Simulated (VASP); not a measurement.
# MnI2 in VASP: further runs

The runs below take MnI2 through work function, with PBE.

Program: VASP 6.6.1. These are calculated values, not measurements. Logs are shortened: lines on timing, memory, paths and dates and some standing lists are left out, and cuts for length are marked.

## (1) Starting point

The cell holds a slab with vacuum, 6 atoms: a = 4.160 Å, b = 4.160 Å, c = 25.230 Å, α = 90.00°, β = 90.00°, γ = 120.00°.

## (2) Work function, PBE, collinear spin, ferromagnetic start

Input file INCAR:

```
PREC = Accurate
ENCUT = 520
EDIFF = 1E-6
ISMEAR = -1
SIGMA = 0.05
LREAL = False
LASPH = True
NELM = 100
ALGO = Normal
ISIF = 2
LWAVE = False
LCHARG = False
ISPIN = 2
MAGMOM = 0 0 0 0 4 4
LORBIT = 11
LMAXMIX = 4
LDIPOL = True
IDIPOL = 3
DIPOL = 0.5 0.5 0.500
GGA = PE
EFIELD = -0.3
LVHAR = True
LVACPOTAV = True
```

Input file KPOINTS:

```
Automatic mesh
0
Gamma
  7 7 1
```

Input file POSCAR:

```
MnI2
1.0
    4.1600018707      0.0000000000      0.0000000000
   -2.0800009353      3.6026672998      0.0000000000
    0.0000000000      0.0000000000     25.2300000000
I Mn
4 2
Direct
    0.6666666667      0.3333333334      0.2972651605
    0.3333333333      0.6666666666      0.4324217202
    0.6666666667      0.3333333334      0.5675782798
    0.3333333333      0.6666666666      0.7027348395
    0.0000000000      0.0000000000      0.3648434403
    0.0000000000      0.0000000000      0.6351565597
```

Potentials or basis: VASP PAW PBE potentials, release 64 (I, Mn_pv).

Command:

```bash
cat potpaw_PBE.64/I/POTCAR potpaw_PBE.64/Mn_pv/POTCAR > POTCAR
mpirun -np 1 vasp_std > vasp.out
```

OUTCAR:

```text
PREC = Accurate
   ENCUT = 520
   EDIFF = 1E-6
   ISMEAR = -1
   LREAL = False
   LASPH = True
   NELM = 100
   ISIF = 2
   ISPIN = 2
   LORBIT = 11
   GGA = PE

 ion  position               nearest neighbor table
   1  0.667  0.333  0.297-   5 2.95   5 2.95   5 2.95
   2  0.333  0.667  0.432-   5 2.95   5 2.95   5 2.95
   3  0.667  0.333  0.568-   6 2.95   6 2.95   6 2.95
   4  0.333  0.667  0.703-   6 2.95   6 2.95   6 2.95
   5  0.000  0.000  0.365-   1 2.95   1 2.95   1 2.95   2 2.95   2 2.95   2 2.95
   6  0.000  0.000  0.635-   4 2.95   4 2.95   4 2.95   3 2.95   3 2.95   3 2.95

  LATTYP: Found a hexagonal cell.
 ALAT       =     4.1600018707
 C/A-ratio  =     6.0649011188

  Lattice vectors:

 A1 = (   4.1600018707,   0.0000000000,   0.0000000000)
 A2 = (  -2.0800009353,   3.6026672998,   0.0000000000)
 A3 = (   0.0000000000,   0.0000000000,  25.2300000000)

Analysis of symmetry for initial positions (statically):
=====================================================================
 Subroutine PRICEL returns:
 Original cell was already a primitive cell.

 Routine SETGRP: Setting up the symmetry group for a
 hexagonal supercell.

 Subroutine GETGRP returns: Found 12 space group operations
 (whereof 12 operations were pure point group operations)
 out of a pool of 24 trial point group operations.

The static configuration has the point symmetry D_3d.

Analysis of symmetry for dynamics (positions and initial velocities):
=====================================================================
 An external electric field (EFIELD) may reduce the allowed symmetry operations
 Subroutine PRICEL returns:
 Original cell was already a primitive cell.

 Routine SETGRP: Setting up the symmetry group for a
 hexagonal supercell.

 Subroutine GETGRP returns: Found  6 space group operations
 (whereof  6 operations were pure point group operations)
 out of a pool of 24 trial point group operations.

The dynamic configuration has the point symmetry C_3v.

Analysis of structural, dynamic, and magnetic symmetry:
=====================================================================
 Subroutine PRICEL returns:
 Original cell was already a primitive cell.

 Routine SETGRP: Setting up the symmetry group for a
 hexagonal supercell.

 Subroutine GETGRP returns: Found  6 space group operations
 (whereof  6 operations were pure point group operations)
 out of a pool of 24 trial point group operations.

The overall configuration has the point symmetry C_3v.

 Subroutine INISYM returns: Found  6 space group operations
 (whereof  6 operations are pure point group operations),
 and found     1 'primitive' translations

----------------------------------------------------------------------------------------

                                     Primitive cell

  volume of cell :     378.1246

  direct lattice vectors                    reciprocal lattice vectors
     4.160001871  0.000000000  0.000000000     0.240384507  0.138786060  0.000000000
    -2.080000935  3.602667300  0.000000000     0.000000000  0.277572120  0.000000000
     0.000000000  0.000000000 25.230000000     0.000000000  0.000000000  0.039635355

  length of vectors
     4.160001871  4.160001871 25.230000000     0.277572120  0.277572120  0.039635355

  position of ions in fractional coordinates (direct lattice)
     0.666666667  0.333333333  0.297265160
     0.333333333  0.666666667  0.432421720
     0.666666667  0.333333333  0.567578280
     0.333333333  0.666666667  0.702734840
     0.000000000  0.000000000  0.364843440
     0.000000000  0.000000000  0.635156560

  ion indices of the primitive-cell ions
   primitive index   ion index
                 1           1
                 2           2
                 3           3
[... 33 lines left out ...]
  0.142857  0.000000  0.000000      6.000000
  0.285714  0.000000  0.000000      6.000000
  0.428571 -0.000000  0.000000      6.000000
  0.142857  0.142857  0.000000      6.000000
  0.285714  0.142857  0.000000     12.000000
  0.428571  0.142857  0.000000      6.000000
  0.285714  0.285714  0.000000      6.000000
   k-points           NKPTS =      8   k-points in BZ     NKDIM =      8   number of bands    NBANDS=     36
   number of dos      NEDOS =    301   number of ions     NIONS =      6
   total plane-waves  NPLWV = 196608
   dimension x,y,z NGX =    32 NGY =   32 NGZ =  192
   dimension x,y,z NGXF=    64 NGYF=   64 NGZF=  384
   ions per type =               4   2
   NGX,Y,Z   is equivalent  to a cutoff of  12.79, 12.79, 12.65 a.u.
   NGXF,Y,Z  is equivalent  to a cutoff of  25.58, 25.58, 25.30 a.u.
 SYSTEM =  unknown system
   PREC   = accura    normal or accurate (medium, high low for compatibility)
   ISTART =      0    job   : 0-new  1-cont  2-samecut
   ICHARG =      2    charge: 1-file 2-atom 10-const
   ISPIN  =      2    spin polarized calculation?
   LNONCOLLINEAR =      F non collinear calculations
   LSORBIT =      F    spin-orbit coupling
   LASPH  =      T    aspherical Exc in radial PAW
   ENCUT  =  520.0 eV  38.22 Ry    6.18 a.u.   7.73  7.73 46.91*2*pi/ulx,y,z
   NELM   =    100;   NELMIN=  2; NELMDL= -5     # of ELM steps
   EDIFF  = 0.1E-05   stopping-criterion for ELM
   LREAL  =      F    real-space projection
   EDIFFG = 0.1E-04   stopping-criterion for IOM
   NSW    =      0    number of steps for IOM
   IBRION =     -1    ionic relax: 0-MD 1-quasi-New 2-CG
   NFREE  =      0    steps in history (QN), initial steepest desc. (CG)
   ISIF   =      2    stress and relaxation
   ISYM   =      2    0-nonsym 1-usesym 2-fastsym
   POTIM  = 0.5000    time-step for ionic-motion
   TEBEG  =    0.0;   TEEND  =   0.0 temperature during run
   PSTRESS=    0.0 pullay stress
   NELECT =      54.0000    total number of electrons
   NUPDOWN=      -1.0000    fix difference up-down
   EMIN   =  10.00;   EMAX   =-10.00  energy-range for DOS
   EFERMI =   0.00;   METHOD = LEGACY
   ISMEAR =    -1;   SIGMA  =   0.05  broadening in eV -4-tet -1-fermi 0-gaus
   EFERMI_NEDOS =   21; number of points for ismear=-14 and -15
   IALGO  =     38    algorithm
   IMIX   =      4    mixing-type and parameters
     AMIX     =   0.40;   BMIX     =  1.00
     AMIX_MAG =   1.60;   BMIX_MAG =  1.00
  volume/ion in A,a.u.               =      63.02       425.29
  Fermi-wavevector in a.u.,A,eV,Ry     =   0.855712  1.617062  9.962778  0.732244
  Thomas-Fermi vector in A             =   1.972503
   LORBIT       =     11    0 simple, 1 ext, 2 COOP (PROOUT), +10 PAW based schemes
   GGA     = PE    functional components
   LHFCALC =     F    Hartree Fock is set to
   AEXX    =    0.0000 exact exchange contribution
   IVDW    =     0    specifies the selected vdW correction
   LEPSILON=     F    determine dielectric tensor
   LRPA    =     F    only Hartree local field effects (RPA)
 spin polarized calculation
  energy-cutoff  :      520.00
  volume of cell :      378.12
 maximum number of plane-waves:     10227
 NGX is ok and might be reduce to    32
   NGX = 15   NGY = 15   NGZ = 93

 dipolmoment           0.000000      0.000000      0.000000 electrons x Angstroem

 number of electron      54.0000001 magnetization      10.0006449

 number of electron      54.0000001 magnetization       9.9999499

 dipolmoment           0.000000      0.000000     -0.269096 electrons x Angstroem

 Free energy of the ion-electron system (eV)
  ---------------------------------------------------
  ext. energy  EPLUGINS =         0.00000000
  ---------------------------------------------------
  free energy    TOTEN  =       -26.73336437 eV

  energy without entropy =      -26.73333017  energy(sigma->0) =      -26.73334727

 E-fermi :  -0.0779     XC(G=0):  -5.0033

 val. band max:       -0.4599389827   @ k =   0.0000   0.0000   0.0000
 cond. band min:       0.3370887050   @ k =   0.4286  -0.0000   0.0000
 fundamental gap:      0.7970276877
 Fermi energy:        -0.0778726238

 spin component 1

 k-point     1 :       0.0000    0.0000    0.0000
  band No.  band energies     occupation
      1     -51.0699      1.00000
      2     -51.0699      1.00000
      3     -51.0588      1.00000
      4     -50.6435      1.00000
      5     -50.6435      1.00000
      6     -50.6324      1.00000
[... 301 lines left out ...]
     35       4.4260      0.00000
     36       4.7312      0.00000
 Fermi energy:        -0.0778726238

 spin component 2

 k-point     1 :       0.0000    0.0000    0.0000
  band No.  band energies     occupation
      1     -46.3814      1.00000
      2     -46.3814      1.00000
      3     -46.3691      1.00000
      4     -45.9544      1.00000
      5     -45.9544      1.00000
      6     -45.9421      1.00000
[... 301 lines left out ...]
     35       4.8769      0.00000
     36       5.1764      0.00000

------------------------ aborting loop because EDIFF is reached ----------------------------------------

  FORCE on cell =-STRESS in cart. coord.  units (eV):
  Direction    XX          YY          ZZ          XY          YZ          ZX
  --------------------------------------------------------------------------------------
  -------------------------------------------------------------------------------------
  Total       -0.6859046     -0.6859046     -1.2402358     -0.0000000      0.0000000      0.0000000
  in kB       -2.9062929     -2.9062929     -5.2550871     -0.0000000      0.0000000      0.0000000
  external PRESSURE =      -3.6892243 kB  Pullay stress =       0.0000000 kB

 VOLUME and BASIS-vectors are now :
 -----------------------------------------------------------------------------
  energy-cutoff  :      520.00
  volume of cell :      378.12
      direct lattice vectors                 reciprocal lattice vectors
     4.160001871  0.000000000  0.000000000     0.240384507  0.138786060  0.000000000
    -2.080000935  3.602667300  0.000000000     0.000000000  0.277572120  0.000000000
     0.000000000  0.000000000 25.230000000     0.000000000  0.000000000  0.039635355

 POSITION                                       TOTAL-FORCE (eV/Angst)
 -----------------------------------------------------------------------------------
      2.08000      1.20089      7.50000         0.000000     -0.000000      0.202044
      0.00000      2.40178     10.91000        -0.000000      0.000000     -0.425406
      2.08000      1.20089     14.32000        -0.000000     -0.000000      0.331190
      0.00000      2.40178     17.73000        -0.000000     -0.000000     -0.299857
      0.00000      0.00000      9.20500        -0.000000     -0.000000      0.080776
      0.00000      0.00000     16.02500         0.000000     -0.000000      0.111252
 -----------------------------------------------------------------------------------
    total drift:                               -0.000000      0.000000     -0.000080

  FREE ENERGIE OF THE ION-ELECTRON SYSTEM (eV)
  ---------------------------------------------------
  free  energy   TOTEN  =       -26.7333643661 eV

  energy  without entropy=      -26.7333301650  energy(sigma->0) =      -26.73334727

 total charge

# of ion       s       p       d       tot
------------------------------------------
    1        1.508   2.783   0.016   4.307
    2        1.511   2.772   0.018   4.301
    3        1.510   2.782   0.017   4.308
    4        1.510   2.774   0.016   4.300
    5        0.203   6.130   4.904  11.236
    6        0.202   6.130   4.904  11.236
--------------------------------------------------
tot          6.444  23.371   9.875  39.689

 magnetization (x)

# of ion       s       p       d       tot
------------------------------------------
    1        0.009   0.079   0.004   0.092
    2        0.009   0.086   0.004   0.099
    3        0.009   0.080   0.005   0.094
    4        0.008   0.085   0.004   0.098
    5        0.039   0.026   4.326   4.391
    6        0.039   0.026   4.327   4.391
--------------------------------------------------
tot          0.113   0.381   8.670   9.164
```

It took 17 min on 1 thread of Intel Xeon 6975P-C (Granite Rapids), shared host; peak memory 0.73 GiB.

What came out:

```
Free energy                                           : -26.7334 eV
Largest force                                         : 0.425 eV/Å
Band gap on the k mesh                                : 0.80 eV, indirect (least direct gap 1.00 eV)
Net moment                                            : 10.00 μB per cell
Site moments                                          : I +0.09, +0.10; Mn +4.39 μB
Valence electrons inside the program's atomic spheres : I 4.31, 4.30; Mn 11.24
```

Forces in eV/Å, atoms in the order of the input:
```
I    0.000  0.000  0.202
I    0.000  0.000 -0.425
I    0.000  0.000  0.331
I    0.000  0.000 -0.300
Mn   0.000  0.000  0.081
Mn   0.000  0.000  0.111
```

Caveat: spin-orbit coupling is left out, which moves the levels of the heavy elements; the cell's inner coordinates are idealised or old, which leaves forces on the atoms. Expect the measured gap to be larger: semilocal functionals such as PBE lack the derivative discontinuity.

## (3) Work function, PBE, collinear spin, ferromagnetic start

INCAR, as its differences from that of step 2:

```diff
@@ -20,3 +20,3 @@
 GGA = PE
-EFIELD = -0.3
+EFIELD = -0.1
 LVHAR = True
```

KPOINTS is that of step 2.

POSCAR is that of step 2.

Potentials or basis: VASP PAW PBE potentials, release 64 (I, Mn_pv).

Command:

```bash
cat potpaw_PBE.64/I/POTCAR potpaw_PBE.64/Mn_pv/POTCAR > POTCAR
mpirun -np 1 vasp_std > vasp.out
```

OUTCAR:

```text
PREC = Accurate
   ENCUT = 520
   EDIFF = 1E-6
   ISMEAR = -1
   LREAL = False
   LASPH = True
   NELM = 100
   ISIF = 2
   ISPIN = 2
   LORBIT = 11
   GGA = PE

 ion  position               nearest neighbor table
   1  0.667  0.333  0.297-   5 2.95   5 2.95   5 2.95
   2  0.333  0.667  0.432-   5 2.95   5 2.95   5 2.95
   3  0.667  0.333  0.568-   6 2.95   6 2.95   6 2.95
   4  0.333  0.667  0.703-   6 2.95   6 2.95   6 2.95
   5  0.000  0.000  0.365-   1 2.95   1 2.95   1 2.95   2 2.95   2 2.95   2 2.95
   6  0.000  0.000  0.635-   4 2.95   4 2.95   4 2.95   3 2.95   3 2.95   3 2.95

  LATTYP: Found a hexagonal cell.
 ALAT       =     4.1600018707
 C/A-ratio  =     6.0649011188

  Lattice vectors:

 A1 = (   4.1600018707,   0.0000000000,   0.0000000000)
 A2 = (  -2.0800009353,   3.6026672998,   0.0000000000)
 A3 = (   0.0000000000,   0.0000000000,  25.2300000000)

Analysis of symmetry for initial positions (statically):
=====================================================================
 Subroutine PRICEL returns:
 Original cell was already a primitive cell.

[... 823 lines left out ...]
  in kB       -2.9641839     -2.9641839     -5.1124880     -0.0000000      0.0000000      0.0000000
  external PRESSURE =      -3.6802852 kB  Pullay stress =       0.0000000 kB

 VOLUME and BASIS-vectors are now :
 -----------------------------------------------------------------------------
  energy-cutoff  :      520.00
  volume of cell :      378.12
      direct lattice vectors                 reciprocal lattice vectors
     4.160001871  0.000000000  0.000000000     0.240384507  0.138786060  0.000000000
    -2.080000935  3.602667300  0.000000000     0.000000000  0.277572120  0.000000000
     0.000000000  0.000000000 25.230000000     0.000000000  0.000000000  0.039635355

 POSITION                                       TOTAL-FORCE (eV/Angst)
 -----------------------------------------------------------------------------------
      2.08000      1.20089      7.50000         0.000000     -0.000000      0.237502
      0.00000      2.40178     10.91000        -0.000000      0.000000     -0.396726
      2.08000      1.20089     14.32000         0.000000     -0.000000      0.365229
      0.00000      2.40178     17.73000        -0.000000     -0.000000     -0.270150
      0.00000      0.00000      9.20500        -0.000000     -0.000000      0.017102
      0.00000      0.00000     16.02500         0.000000      0.000000      0.047043
 -----------------------------------------------------------------------------------
    total drift:                                0.000000     -0.000000     -0.000015

  FREE ENERGIE OF THE ION-ELECTRON SYSTEM (eV)
  ---------------------------------------------------
  free  energy   TOTEN  =       -26.6975196107 eV

  energy  without entropy=      -26.6975167572  energy(sigma->0) =      -26.69751818

 vacuum level on the upper side and lower side of the slab         5.379         4.400

 total charge

# of ion       s       p       d       tot
------------------------------------------
    1        1.509   2.780   0.016   4.305
    2        1.511   2.776   0.017   4.304
    3        1.510   2.779   0.017   4.306
    4        1.509   2.777   0.016   4.303
    5        0.202   6.130   4.904  11.236
    6        0.202   6.130   4.904  11.236
--------------------------------------------------
tot          6.444  23.372   9.874  39.690

 magnetization (x)

# of ion       s       p       d       tot
------------------------------------------
    1        0.009   0.081   0.004   0.094
    2        0.009   0.084   0.004   0.097
    3        0.009   0.082   0.005   0.095
    4        0.008   0.083   0.004   0.096
    5        0.039   0.026   4.327   4.391
    6        0.039   0.026   4.327   4.391
--------------------------------------------------
tot          0.112   0.381   8.671   9.164
```

OSZICAR:

```text
N       E                     dE             d eps       ncg     rms          rms(c)
DAV:   1     0.381875095938E+03    0.38188E+03   -0.25140E+04  1408   0.122E+03
DAV:   2     0.123561813641E+02   -0.36952E+03   -0.35476E+03  1392   0.274E+02
[... 25 lines left out ...]
DAV:  28    -0.266974745553E+02   -0.30138E-04   -0.28016E-07   772   0.149E-03    0.106E-03
DAV:  29    -0.266975131127E+02   -0.38557E-04   -0.12396E-06   944   0.221E-03    0.129E-03
DAV:  30    -0.266975145025E+02   -0.13897E-05   -0.57615E-08   764   0.745E-04    0.121E-03
DAV:  31    -0.266975157481E+02   -0.12456E-05   -0.21397E-08   720   0.461E-04    0.810E-04
DAV:  32    -0.266975189603E+02   -0.32122E-05   -0.84092E-08   764   0.724E-04    0.643E-04
DAV:  33    -0.266975196107E+02   -0.65031E-06   -0.28929E-08   736   0.430E-04
   1 F= -.26697520E+02 E0= -.26697518E+02  d E =-.285344E-05  mag=    10.0000
```

stdout:

```text
POSCAR found type information on POSCAR I Mn
 POSCAR found :  2 types and       6 ions
 scaLAPACK will be used
 LDA part: xc-table for (Slater+PW92), standard interpolation
 POSCAR, INCAR and KPOINTS ok, starting setup
 FFT: planning ... GRIDC
 FFT: planning ... GRID_SOFT
 FFT: planning ... GRID
 WAVECAR not read
 entering main loop
 -----------------------------------------------------------------------------
|                                                                             |
|           W    W    AA    RRRRR   N    N  II  N    N   GGGG   !!!           |
|           W    W   A  A   R    R  NN   N  II  NN   N  G    G  !!!           |
|           W    W  A    A  R    R  N N  N  II  N N  N  G       !!!           |
|           W WW W  AAAAAA  RRRRR   N  N N  II  N  N N  G  GGG   !            |
|           WW  WW  A    A  R   R   N   NN  II  N   NN  G    G                |
|           W    W  A    A  R    R  N    N  II  N    N   GGGG   !!!           |
|                                                                             |
|     Did not find any points to average over, which means that no vacuum     |
|     field-free region was found. Please increase the size of  your cell     |
|     in the dimension of the dipole correction to obtain accurate            |
|     workfunction values.                                                    |
|                                                                             |
 -----------------------------------------------------------------------------
```

It took 8.1 min on 1 thread of Intel Xeon 6975P-C (Granite Rapids), shared host; peak memory 0.68 GiB.

Results:

```yaml
Free_energy: -26.6975 eV
Largest_force: 0.397 eV/Å
Band_gap_on_the_k_mesh: 1.08 eV, indirect (least direct gap 1.27 eV)
Net_moment: 10.00 μB per cell
Site_moments: I +0.09, +0.10; Mn +4.39 μB
Valence_electrons_inside_the_program's_atomic_spheres: I 4.30, 4.31; Mn 11.24
Ionisation_potential_of_the_upper_face: 5.98 eV
```

Forces on the atoms (eV/Å):
```
I    0.000  0.000  0.238
I    0.000  0.000 -0.397
I    0.000  0.000  0.365
I    0.000  0.000 -0.270
Mn   0.000  0.000  0.017
Mn   0.000  0.000  0.047
```

Caveat: spin-orbit coupling is left out, which moves the levels of the heavy elements; the cell's inner coordinates are idealised or old, which leaves forces on the atoms.

[end of part 1 of 2]
